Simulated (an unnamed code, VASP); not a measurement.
## Cross-check of NaZn35O36 (zincite) between VASP and the unnamed code

Wanted: the spread between two codes on one cell, functional and k mesh. The structure shown is the end of the VASP relaxation below.

Calculated with the unnamed code; plane waves, with VASP 6.6.1 beside it; single point at PBEsol.

## (1) The starting structure

The cell holds 72 atoms: 1 Na, 35 Zn and 36 O. Its edges and angles: a = 9.720 Å, b = 9.720 Å, c = 10.441 Å, α = 90.0°, β = 90.0°, γ = 120.0°. It derives from ZnO (zincite). Nearest the centre at fractional (0.222, 0.111, 0.500): Na1 at 0.01 Å, O41 at 2.15 Å, O43 at 2.15 Å, O37 at 2.17 Å, O56 at 2.18 Å, Zn23 at 3.22 Å, Zn26 at 3.22 Å, Zn25 at 3.22 Å.

## (2) VASP: relaxation, PBEsol

This run makes the geometry at which the two programs are then compared.

Lines of VASP's logs that name or quote its potential files are left out.

File INCAR:

```
SYSTEM = NaZn35O36
PREC = Normal
ENCUT = 400
EDIFF = 1E-05
NELM = 120
ISMEAR = 0
SIGMA = 0.05
LREAL = Auto
ALGO = Fast
GGA = PS
ISPIN = 2
MAGMOM = 0.6 0 0 0 0 0 0 0 0 0 0 0 0 0 0 0 0 0 0 0 0 0 0 0 0 0 0 0 0 0 0 0 0 0 0 0 0 0 0 0 0.6 0 0.6 0 0 0 0 0 0 0 0 0 0 0 0 0.6 0 0 0 0 0 0 0 0 0 0 0 0 0 0 0 0
LORBIT = 11
LWAVE = True
LCHARG = .TRUE.
NCORE = 8
IBRION = 2
NSW = 50
ISIF = 2
EDIFFG = -0.03
POTIM = 0.4
MAXMIX = 40
ISYM = 0
```

File POSCAR:

```
NaZn35O36
1.0
    9.7202283813      0.0000000000      0.0000000000
   -4.8601141908      8.4179647089      0.0000000000
    0.0000000000      0.0000000000     10.4408681828
Na Zn O
1 35 36
Direct
    0.2223748700      0.1106403100      0.5016231300
    0.2222222200      0.1111111100      0.9997829900
    0.2279344300      0.4478196600      0.4977609300
    0.2222222200      0.4444444400      0.9997829900
    0.2146565000      0.7769980500      0.4962030800
    0.2222222200      0.7777777800      0.9997829900
    0.5586836500      0.1148264300      0.4994136700
    0.5555555600      0.1111111100      0.9997829900
    0.5585115000      0.4447794900      0.4976466700
    0.5555555600      0.4444444400      0.9997829900
    0.5555555600      0.7777777800      0.4997829900
    0.5555555600      0.7777777800      0.9997829900
    0.8866399900      0.1106491900      0.5020356000
    0.8888888900      0.1111111100      0.9997829900
    0.8888888900      0.4444444400      0.4997829900
    0.8888888900      0.4444444400      0.9997829900
    0.8967927500      0.7824645500      0.5008098600
    0.8888888900      0.7777777800      0.9997829900
    0.1078388500      0.2236303600      0.2510181300
    0.1111493600      0.2180022500      0.7478817000
    0.1111111100      0.5555555600      0.2497829900
    0.1111111100      0.5555555600      0.7497829900
    0.1183510100      0.8935944000      0.2516028100
    0.1044030300      0.8890743100      0.7517474400
    0.4464419700      0.2200201200      0.2550182200
    0.4391903600      0.2198646600      0.7524696900
    0.4444444400      0.5555555600      0.2497829900
    0.4444444400      0.5555555600      0.7497829900
    0.4444444400      0.8888888900      0.2497829900
    0.4444444400      0.8888888900      0.7497829900
    0.7777777800      0.2222222200      0.2497829900
    0.7777777800      0.2222222200      0.7497829900
    0.7777777800      0.5555555600      0.2497829900
    0.7777777800      0.5555555600      0.7497829900
    0.7777777800      0.8888888900      0.2497829900
    0.7777777800      0.8888888900      0.7497829900
    0.1048548700      0.2235991700      0.4380507700
    0.1111111100      0.2222222200      0.9397220100
    0.1111111100      0.5555555600      0.4397220100
    0.1111111100      0.5555555600      0.9397220100
    0.1150459500      0.8918970200      0.4399392200
    0.1111111100      0.8888888900      0.9397220100
    0.4405139100      0.2231433000      0.4380883900
    0.4444444400      0.2222222200      0.9397220100
    0.4444444400      0.5555555600      0.4397220100
    0.4444444400      0.5555555600      0.9397220100
    0.4444444400      0.8888888900      0.4397220100
    0.4444444400      0.8888888900      0.9397220100
    0.7777777800      0.2222222200      0.4397220100
    0.7777777800      0.2222222200      0.9397220100
    0.7777777800      0.5555555600      0.4397220100
    0.7777777800      0.5555555600      0.9397220100
    0.7777777800      0.8888888900      0.4397220100
    0.7777777800      0.8888888900      0.9397220100
    0.2201656300      0.1102695000      0.1949413400
    0.2222228700      0.1114198100      0.6854491700
    0.2222222200      0.4444444400      0.1897220100
    0.2222222200      0.4444444400      0.6897220100
    0.2222222200      0.7777777800      0.1897220100
    0.2222222200      0.7777777800      0.6897220100
    0.5555555600      0.1111111100      0.1897220100
    0.5555555600      0.1111111100      0.6897220100
    0.5555555600      0.4444444400      0.1897220100
    0.5555555600      0.4444444400      0.6897220100
    0.5555555600      0.7777777800      0.1897220100
    0.5555555600      0.7777777800      0.6897220100
    0.8888888900      0.1111111100      0.1897220100
    0.8888888900      0.1111111100      0.6897220100
    0.8888888900      0.4444444400      0.1897220100
    0.8888888900      0.4444444400      0.6897220100
    0.8888888900      0.7777777800      0.1897220100
    0.8888888900      0.7777777800      0.6897220100
```

File KPOINTS:

```
Automatic mesh
0
Gamma
2 2 1
0 0 0
```

PAW data sets: Na, Zn and O (PBE family, release 64).

The run is started by

```bash
mpirun -np 8 vasp_std
```

Numbers of over 12 decimals in the logs are rounded to 6 here.

What it wrote:

```text
[banner, memory and clock lines left out]
running    8 mpi-ranks, on    1 nodes
[...]
|                                                                             |
|           W    W    AA    RRRRR   N    N  II  N    N   GGGG   !!!           |
|           W    W   A  A   R    R  NN   N  II  NN   N  G    G  !!!           |
|           W    W  A    A  R    R  N N  N  II  N N  N  G       !!!           |
|           W WW W  AAAAAA  RRRRR   N  N N  II  N  N N  G  GGG   !            |
|           WW  WW  A    A  R   R   N   NN  II  N   NN  G    G                |
|           W    W  A    A  R    R  N    N  II  N    N   GGGG   !!!           |
|                                                                             |
|     For optimal performance we recommend to set                             |
|       NCORE = 2 up to number-of-cores-per-socket                            |
|     NCORE specifies how many cores store one orbital (NPAR=cpu/NCORE).      |
|     This setting can greatly improve the performance of VASP for DFT.       |
[...]
RMM:  16    -0.347359074597E+03   -0.10369E-04   -0.10575E-04  5390   0.167E-02    0.134E-02
RMM:  17    -0.347359076560E+03   -0.19631E-05   -0.24667E-05  4108   0.912E-03
   1 F= -.34735908E+03 E0= -.34735339E+03  d E =-.347359E+03  mag=     0.0001
[... from here on, the cycles between the ionic steps are left out ...]
   6 F= -.34832621E+03 E0= -.34832130E+03  d E =-.211355E-01  mag=    -0.0000
   7 F= -.34833002E+03 E0= -.34832520E+03  d E =-.249389E-01  mag=     0.0000
   8 F= -.34833552E+03 E0= -.34833070E+03  d E =-.550216E-02  mag=    -0.0000
   9 F= -.34833667E+03 E0= -.34833185E+03  d E =-.665025E-02  mag=     0.0000
  10 F= -.34833990E+03 E0= -.34833509E+03  d E =-.323710E-02  mag=     0.0001
  11 F= -.34834064E+03 E0= -.34833584E+03  d E =-.397819E-02  mag=     0.0000
  12 F= -.34834071E+03 E0= -.34833590E+03  d E =-.404216E-02  mag=     0.0000
  13 F= -.34834253E+03 E0= -.34833778E+03  d E =-.181946E-02  mag=    -0.0001
  14 F= -.34834272E+03 E0= -.34833800E+03  d E =-.200734E-02  mag=    -0.0000
  15 F= -.34834424E+03 E0= -.34833949E+03  d E =-.151916E-02  mag=    -0.0000
 trial-energy change:   -0.001519  1 .order   -0.001123   -0.001644   -0.000602
 step:   2.3131(harm=  3.1503)  dis= 0.00450  next Energy=  -348.344285 (dE=-0.157E-02)
 reached required accuracy - stopping structural energy minimisation
 writing wavefunctions
```

Hardware: 8 MPI ranks of Intel Xeon 6975P-C (Granite Rapids), shared host.

Parts of OUTCAR (step 2):

```text
  FREE ENERGIE OF THE ION-ELECTRON SYSTEM (eV)
  ---------------------------------------------------
  free  energy   TOTEN  =      -348.3442354080 eV

  energy  without entropy=     -348.3347403233  energy(sigma->0) =     -348.33948787

 reached required accuracy - stopping structural energy minimisation

 magnetization (x)
# of ion       s       p       d       tot
------------------------------------------
    1       -0.000  -0.000   0.000  -0.000
    2       -0.000  -0.000   0.000  -0.000
    3        0.000   0.000  -0.000   0.000
    4       -0.000  -0.000   0.000  -0.000
    5        0.000   0.000  -0.000   0.000
    6        0.000   0.000  -0.000   0.000
    7        0.000   0.000  -0.000   0.000
    8        0.000   0.000  -0.000   0.000
    9        0.000  -0.000  -0.000  -0.000
   10       -0.000  -0.000   0.000  -0.000
   11        0.000   0.000  -0.000   0.000
   12        0.000   0.000   0.000   0.000
   13        0.000   0.000  -0.000   0.000
[...]
--------------------------------------------------
tot          0.000  -0.000  -0.000  -0.000

[... 1 further part left out ...]
```

The PAW data sets were made with PBE, which is usual practice but a small mismatch for other functionals. The data set Na keeps the semicore shell frozen, which is cheaper and a little less accurate.

[end of part 1 of 2]

[Lines on the potential files, build, host, timing and source positions are cut from VASP's logs without a mark.]

[Logs are printed without paths, hosts, clocks, repeated set-up lines and the standing remarks that a program may print on its own settings, such as how far it seeks lower states.]

[Hosts, paths, dates, database ids (printed as entryN), source tags and the programs' standing remarks are cut or masked in the printed files.]
